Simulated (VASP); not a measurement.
# CrCo3 (Pm-3m) in VASP: a series of runs

Runs on CrCo3. Level: PBEsol+D3(BJ). Tasks: single point.

Everything below comes from runs of VASP 6.6.1. Logs are shortened: lines on timing, memory, paths and dates and some standing lists are left out, and cuts for length are marked.

## Step 1: The cell of the first run

The structure is cubic, space group Pm-3m (No. 221). The conventional cell has a = 3.540 Å, b = 3.540 Å, c = 3.540 Å, α = 90.00°, β = 90.00°, γ = 90.00°. Cr (site symmetry m-3m) has 12 Co at 2.50 Å within 3.3 Å. Co (site symmetry 4/mmm) has 4 Cr at 2.50 Å and 8 Co at 2.50 Å within 3.3 Å.

## Step 2: Single point, PBEsol+D3(BJ), collinear spin, ferromagnetic start

File INCAR:

```
ALGO = Normal
EDIFF = 1E-6
ENCUT = 520
GGA = PS
ISIF = 2
ISMEAR = 0
ISPIN = 2
IVDW = 12
LASPH = True
LCHARG = False
LMAXMIX = 4
LORBIT = 11
LREAL = False
LWAVE = False
MAGMOM = 3 2.5 2.5 2.5
NBANDS = 32
NELM = 150
PREC = Accurate
SIGMA = 0.1
```

File KPOINTS:

```
k-points
0
Gamma
  6 6 6
```

File POSCAR:

```
CrCo3
1.0
    3.5399720000      0.0000000000      0.0000000000
    0.0000000000      3.5399720000      0.0000000000
    0.0000000000      0.0000000000      3.5399720000
Cr Co
1 3
Direct
    0.0000000000      0.0000000000      0.0000000000
    0.5000000000      0.5000000000      0.0000000000
    0.0000000000      0.5000000000      0.5000000000
    0.5000000000      0.0000000000      0.5000000000
```

Potentials or basis: VASP PAW PBE potentials, release 64 (Cr_pv, Co).

On the command line:

```sh
> cat potpaw_PBE.64/Cr_pv/POTCAR potpaw_PBE.64/Co/POTCAR > POTCAR
> mpirun -np 1 vasp_std > vasp.out
```

OUTCAR:

```text
EDIFF = 1E-6
   ENCUT = 520
   GGA = PS
   ISIF = 2
   ISMEAR = 0
   ISPIN = 2
   IVDW = 12
   LASPH = True
   LORBIT = 11
   LREAL = False
   NELM = 150
   PREC = Accurate
 IVDW          = 12

 ion  position               nearest neighbor table
   1  0.000  0.000  0.000-   2 2.50   3 2.50   4 2.50   3 2.50   4 2.50   2 2.50   3 2.50   3 2.50
                             2 2.50   4 2.50   4 2.50   2 2.50
   2  0.500  0.500  0.000-   1 2.50   3 2.50   4 2.50   3 2.50   4 2.50   1 2.50   4 2.50   4 2.50
                             1 2.50   3 2.50   3 2.50   1 2.50
   3  0.000  0.500  0.500-   1 2.50   2 2.50   4 2.50   1 2.50   2 2.50   1 2.50   4 2.50   1 2.50
                             2 2.50   4 2.50   2 2.50   4 2.50
   4  0.500  0.000  0.500-   1 2.50   2 2.50   3 2.50   1 2.50   2 2.50   2 2.50   3 2.50   2 2.50
                             1 2.50   3 2.50   1 2.50   3 2.50

  LATTYP: Found a simple cubic cell.
 ALAT       =     3.5399720000

  Lattice vectors:

 A1 = (   3.5399720000,   0.0000000000,   0.0000000000)
 A2 = (   0.0000000000,   3.5399720000,   0.0000000000)
 A3 = (   0.0000000000,   0.0000000000,   3.5399720000)

Analysis of symmetry for initial positions (statically):
=====================================================================
 Subroutine PRICEL returns:
 Original cell was already a primitive cell.

 Routine SETGRP: Setting up the symmetry group for a
 simple cubic supercell.

 Subroutine GETGRP returns: Found 48 space group operations
 (whereof 48 operations were pure point group operations)
 out of a pool of 48 trial point group operations.

The static configuration has the point symmetry O_h .

Analysis of symmetry for dynamics (positions and initial velocities):
=====================================================================
 Subroutine PRICEL returns:
 Original cell was already a primitive cell.

 Routine SETGRP: Setting up the symmetry group for a
 simple cubic supercell.

 Subroutine GETGRP returns: Found 48 space group operations
 (whereof 48 operations were pure point group operations)
 out of a pool of 48 trial point group operations.

The dynamic configuration has the point symmetry O_h .

Analysis of structural, dynamic, and magnetic symmetry:
=====================================================================
 Subroutine PRICEL returns:
 Original cell was already a primitive cell.

 Routine SETGRP: Setting up the symmetry group for a
 simple cubic supercell.

 Subroutine GETGRP returns: Found 48 space group operations
 (whereof 48 operations were pure point group operations)
 out of a pool of 48 trial point group operations.

The overall configuration has the point symmetry O_h .

 Subroutine INISYM returns: Found 48 space group operations
 (whereof 48 operations are pure point group operations),
 and found     1 'primitive' translations

----------------------------------------------------------------------------------------

                                     Primitive cell

  volume of cell :      44.3608

  direct lattice vectors                    reciprocal lattice vectors
     3.539972000  0.000000000  0.000000000     0.282488110  0.000000000  0.000000000
     0.000000000  3.539972000  0.000000000     0.000000000  0.282488110  0.000000000
     0.000000000  0.000000000  3.539972000     0.000000000  0.000000000  0.282488110

  length of vectors
     3.539972000  3.539972000  3.539972000     0.282488110  0.282488110  0.282488110

  position of ions in fractional coordinates (direct lattice)
     0.000000000  0.000000000  0.000000000
     0.500000000  0.500000000  0.000000000
     0.000000000  0.500000000  0.500000000
     0.500000000  0.000000000  0.500000000

  ion indices of the primitive-cell ions
   primitive index   ion index
                 1           1
                 2           2
                 3           3
                 4           4

----------------------------------------------------------------------------------------

 KPOINTS: k-points

Automatic generation of k-mesh.
 Grid dimensions read from file:
 generate k-points for:    6    6    6

 Generating k-lattice:

  Cartesian coordinates                     Fractional coordinates (reciprocal lattice)
     0.047081352  0.000000000  0.000000000     0.166666667  0.000000000  0.000000000
     0.000000000  0.047081352  0.000000000     0.000000000  0.166666667  0.000000000
     0.000000000  0.000000000  0.047081352     0.000000000  0.000000000  0.166666667

  Length of vectors
     0.047081352  0.047081352  0.047081352

  Shift w.r.t. Gamma in fractional coordinates (k-lattice)
     0.000000000  0.000000000  0.000000000

 Subroutine IBZKPT returns following result:
 ===========================================

 Found     20 irreducible k-points:

 Following reciprocal coordinates:
            Coordinates               Weight
  0.000000  0.000000  0.000000      1.000000
  0.166667  0.000000  0.000000      6.000000
  0.333333  0.000000  0.000000      6.000000
  0.500000  0.000000  0.000000      3.000000
  0.166667  0.166667  0.000000     12.000000
  0.333333  0.166667  0.000000     24.000000
[... 12 lines left out ...]
  0.500000  0.500000  0.333333      6.000000
  0.500000  0.500000  0.500000      1.000000
   k-points           NKPTS =     20   k-points in BZ     NKDIM =     20   number of bands    NBANDS=     32
   number of dos      NEDOS =    301   number of ions     NIONS =      4
   total plane-waves  NPLWV =  21952
   dimension x,y,z NGX =    28 NGY =   28 NGZ =   28
   dimension x,y,z NGXF=    56 NGYF=   56 NGZF=   56
   ions per type =               1   3
   NGX,Y,Z   is equivalent  to a cutoff of  13.15, 13.15, 13.15 a.u.
   NGXF,Y,Z  is equivalent  to a cutoff of  26.30, 26.30, 26.30 a.u.
 SYSTEM =  unknown system
   PREC   = accura    normal or accurate (medium, high low for compatibility)
   ISTART =      0    job   : 0-new  1-cont  2-samecut
   ICHARG =      2    charge: 1-file 2-atom 10-const
   ISPIN  =      2    spin polarized calculation?
   LNONCOLLINEAR =      F non collinear calculations
   LSORBIT =      F    spin-orbit coupling
   LASPH  =      T    aspherical Exc in radial PAW
   ENCUT  =  520.0 eV  38.22 Ry    6.18 a.u.   6.58  6.58  6.58*2*pi/ulx,y,z
   NELM   =    150;   NELMIN=  2; NELMDL= -5     # of ELM steps
   EDIFF  = 0.1E-05   stopping-criterion for ELM
   LREAL  =      F    real-space projection
   EDIFFG = 0.1E-04   stopping-criterion for IOM
   NSW    =      0    number of steps for IOM
   IBRION =     -1    ionic relax: 0-MD 1-quasi-New 2-CG
   NFREE  =      0    steps in history (QN), initial steepest desc. (CG)
   ISIF   =      2    stress and relaxation
   ISYM   =      2    0-nonsym 1-usesym 2-fastsym
   POTIM  = 0.5000    time-step for ionic-motion
   TEBEG  =    0.0;   TEEND  =   0.0 temperature during run
   PSTRESS=    0.0 pullay stress
   NELECT =      39.0000    total number of electrons
   NUPDOWN=      -1.0000    fix difference up-down
   EMIN   =  10.00;   EMAX   =-10.00  energy-range for DOS
   EFERMI =   0.00;   METHOD = LEGACY
   ISMEAR =     0;   SIGMA  =   0.10  broadening in eV -4-tet -1-fermi 0-gaus
   EFERMI_NEDOS =   21; number of points for ismear=-14 and -15
   IALGO  =     38    algorithm
   IMIX   =      4    mixing-type and parameters
     AMIX     =   0.40;   BMIX     =  1.00
     AMIX_MAG =   1.60;   BMIX_MAG =  1.00
  volume/ion in A,a.u.               =      11.09        74.84
  Fermi-wavevector in a.u.,A,eV,Ry     =   1.568303  2.963662 33.464525  2.459573
  Thomas-Fermi vector in A             =   2.670354
   LORBIT       =     11    0 simple, 1 ext, 2 COOP (PROOUT), +10 PAW based schemes
   GGA     = PS    functional components
   LHFCALC =     F    Hartree Fock is set to
   AEXX    =    0.0000 exact exchange contribution
   IVDW    =    12    specifies the selected vdW correction
   LEPSILON=     F    determine dielectric tensor
   LRPA    =     F    only Hartree local field effects (RPA)
 spin polarized calculation
 Gauss-broadening in eV      SIGMA  =   0.10
  energy-cutoff  :      520.00
  volume of cell :       44.36
 maximum number of plane-waves:      1222
 NGX is ok and might be reduce to    28
   NGX = 13   NGY = 13   NGZ = 13

 number of electron      38.9999991 magnetization      -0.0019849

 number of electron      38.9999991 magnetization       0.0003297

 Free energy of the ion-electron system (eV)
  ---------------------------------------------------
  ext. energy  EPLUGINS =         0.00000000
  ---------------------------------------------------
  free energy    TOTEN  =       -33.12175605 eV

  energy without entropy =      -33.09585089  energy(sigma->0) =      -33.10880347

 E-fermi :  10.1782     XC(G=0): -13.6271

 val. band max:       10.1709536562   @ k =   0.1667   0.0000   0.0000
 cond. band min:      10.1913342473   @ k =   0.3333   0.1667   0.0000
 fundamental gap:      0.0203805911
 Fermi energy:        10.1781911736

 spin component 1

 k-point     1 :       0.0000    0.0000    0.0000
  band No.  band energies     occupation
      1     -33.1788      1.00000
      2     -33.1788      1.00000
      3     -33.1788      1.00000
      4       1.5199      1.00000
      5       5.4447      1.00000
      6       5.4447      1.00000
[... 669 lines left out ...]
     30      17.2776      0.00000
     31      17.2776      0.00000
 Fermi energy:        10.1781911736

 spin component 2

 k-point     1 :       0.0000    0.0000    0.0000
  band No.  band energies     occupation
      1     -33.1786      1.00000
      2     -33.1786      1.00000
      3     -33.1786      1.00000
      4       1.5199      1.00000
      5       5.4448      1.00000
      6       5.4448      1.00000
[... 669 lines left out ...]
     30      17.2776      0.00000
     31      17.2776      0.00000
 [bands above 31 left out]

------------------------ aborting loop because EDIFF is reached ----------------------------------------

 Edisp (eV)   -1.58894

 E8    (eV) :    -1.0547

  FORCE on cell =-STRESS in cart. coord.  units (eV):
  Direction    XX          YY          ZZ          XY          YZ          ZX
  --------------------------------------------------------------------------------------
  -------------------------------------------------------------------------------------
  Total      -7.74909    -7.74909    -7.74909    -0.00000    -0.00000    -0.00000
  in kB    -279.87368  -279.87368  -279.87368    -0.00000    -0.00000    -0.00000
  external pressure =     -279.87 kB  Pullay stress =        0.00 kB

 VOLUME and BASIS-vectors are now :
 -----------------------------------------------------------------------------
  energy-cutoff  :      520.00
  volume of cell :       44.36
      direct lattice vectors                 reciprocal lattice vectors
     3.539972000  0.000000000  0.000000000     0.282488110  0.000000000  0.000000000
     0.000000000  3.539972000  0.000000000     0.000000000  0.282488110  0.000000000
     0.000000000  0.000000000  3.539972000     0.000000000  0.000000000  0.282488110

 POSITION                                       TOTAL-FORCE (eV/Angst)
 -----------------------------------------------------------------------------------
      0.00000      0.00000      0.00000         0.000000      0.000000      0.000000
      1.76999      1.76999      0.00000         0.000000      0.000000      0.000000
      0.00000      1.76999      1.76999         0.000000      0.000000      0.000000
      1.76999      0.00000      1.76999         0.000000      0.000000      0.000000
 -----------------------------------------------------------------------------------
    total drift:                                0.000000      0.000000      0.000000

  FREE ENERGIE OF THE ION-ELECTRON SYSTEM (eV)
  ---------------------------------------------------
  free  energy   TOTEN  =       -34.7106939730 eV

  energy  without entropy=      -34.6847888112  energy(sigma->0) =      -34.69774139

 total charge

# of ion       s       p       d       tot
------------------------------------------
    1        0.403   6.346   4.091  10.839
    2        0.498   0.542   7.288   8.328
    3        0.498   0.542   7.288   8.328
    4        0.498   0.542   7.288   8.328
--------------------------------------------------
tot          1.895   7.972  25.955  35.822

 magnetization (x)

# of ion       s       p       d       tot
------------------------------------------
    1        0.000   0.000   0.000   0.000
    2        0.000   0.000   0.000   0.000
    3        0.000   0.000   0.000   0.000
    4        0.000   0.000   0.000   0.000
--------------------------------------------------
tot          0.000   0.000   0.000   0.000
```

Wall time 2.8 min (1 thread of Intel Xeon 8259CL, shared host); peak memory 0.21 GiB.

What came out:

| Quantity | Value |
| --- | --- |
| Free energy | -34.7107 eV |
| Pressure | -28.0 GPa |
| Net moment | 0.00 μB per cell |
| Valence electrons inside the program's atomic spheres | Cr 10.84; Co 8.33 |
| Dispersion energy per atom | -0.397 eV |

Levels at points of the mesh, in eV from the Fermi level:
Spin up:
```csv
k point,band 15,band 16,band 17,band 18,band 19,band 20,band 21,band 22,band 23,band 24
"(0.00, 0.00, 0.00)",-0.44,0.14,0.41,0.41,0.41,0.95,0.95,1.41,1.41,1.41
"(0.50, 0.00, 0.00)",-1.11,-0.92,-0.92,-0.78,-0.28,-0.28,-0.20,0.19,0.41,0.48
"(0.50, 0.50, 0.00)",-2.14,-1.20,-1.12,-1.12,-0.73,-0.65,-0.08,0.06,0.06,1.79
"(0.50, 0.50, 0.50)",-1.65,-0.20,0.02,0.02,0.02,0.18,0.18,0.18,0.92,0.92
```
Spin down:
```tsv
k point	band 15	band 16	band 17	band 18	band 19	band 20	band 21	band 22	band 23	band 24
(0.00, 0.00, 0.00)	-0.44	0.14	0.41	0.41	0.41	0.95	0.95	1.41	1.41	1.41
(0.50, 0.00, 0.00)	-1.11	-0.92	-0.92	-0.78	-0.28	-0.28	-0.20	0.19	0.41	0.48
(0.50, 0.50, 0.00)	-2.14	-1.20	-1.12	-1.12	-0.73	-0.65	-0.08	0.06	0.06	1.79
(0.50, 0.50, 0.50)	-1.65	-0.20	0.02	0.02	0.02	0.18	0.18	0.18	0.92	0.92
```

Caveat: three body term missing; the cell stands under tension; an empty level that is flat over the whole mesh marks a ghost state of the potentials, not a band; the moments typed at the start vanished in this run; the PAW data sets were made with another functional, which shifts forces and pressure a little.

## Step 3: Single point, PBEsol+D3(BJ), collinear spin, ferromagnetic start

File INCAR:

```
SYSTEM = CrCo3
ALGO = Normal
EDIFF = 1E-6
ENCUT = 520
GGA = PS
ISIF = 2
ISMEAR = 0
ISPIN = 2
IVDW = 12
LASPH = .True.
LCHARG = .False.
LMAXMIX = 4
LORBIT = 11
LREAL = .False.
LWAVE = .False.
MAGMOM = 3 2.5 2.5 2.5
NBANDS = 32
NELM = 150
PREC = Accurate
SIGMA = 0.1
```

File KPOINTS:

```
k-points
0
Gamma
  6 6 6
  0 0 0
```

POSCAR is that of step 2.

Potentials or basis: VASP PAW PBE potentials, release 64 (Cr_pv, Co).

On the command line:

```sh
> cat potpaw_PBE.64/Cr_pv/POTCAR potpaw_PBE.64/Co/POTCAR > POTCAR
> mpirun -np 1 vasp_std > vasp.out
```

Wall time 2.9 min (1 thread of Intel Xeon 8259CL, shared host); peak memory 0.21 GiB.

The run converged. Its results:

```yaml
Free_energy: -34.7107 eV
Pressure: -28.0 GPa
Net_moment: 0.00 μB per cell
Valence_electrons_inside_the_program's_atomic_spheres: Cr 10.84; Co 8.33
Dispersion_energy_per_atom: -0.397 eV
```

Levels at points of the mesh, in eV from the Fermi level:
Spin up:
| k point | band 16 | band 17 | band 18 | band 19 | band 20 | band 21 | band 22 | band 23 |
| --- | --- | --- | --- | --- | --- | --- | --- | --- |
| (0.00, 0.00, 0.00) | 0.14 | 0.41 | 0.41 | 0.41 | 0.95 | 0.95 | 1.41 | 1.41 |
| (0.50, 0.00, 0.00) | -0.92 | -0.92 | -0.78 | -0.28 | -0.28 | -0.20 | 0.19 | 0.41 |
| (0.50, 0.50, 0.00) | -1.20 | -1.12 | -1.12 | -0.73 | -0.65 | -0.08 | 0.06 | 0.06 |
| (0.50, 0.50, 0.50) | -0.20 | 0.02 | 0.02 | 0.02 | 0.18 | 0.18 | 0.18 | 0.92 |
Spin down:
| k point | band 15 | band 16 | band 17 | band 18 | band 19 | band 20 | band 21 | band 22 | band 23 | band 24 |
| --- | --- | --- | --- | --- | --- | --- | --- | --- | --- | --- |
| (0.00, 0.00, 0.00) | -0.44 | 0.14 | 0.41 | 0.41 | 0.41 | 0.95 | 0.95 | 1.41 | 1.41 | 1.41 |
| (0.50, 0.00, 0.00) | -1.11 | -0.92 | -0.92 | -0.78 | -0.28 | -0.28 | -0.20 | 0.19 | 0.41 | 0.48 |
| (0.50, 0.50, 0.00) | -2.14 | -1.20 | -1.12 | -1.12 | -0.73 | -0.65 | -0.08 | 0.06 | 0.06 | 1.79 |
| (0.50, 0.50, 0.50) | -1.65 | -0.20 | 0.02 | 0.02 | 0.02 | 0.18 | 0.18 | 0.18 | 0.92 | 0.92 |

Caveat: three body term missing; the cell stands under tension; an empty level that is flat over the whole mesh marks a ghost state of the potentials, not a band; the moments typed at the start vanished in this run; the PAW data sets were made with another functional, which shifts forces and pressure a little.
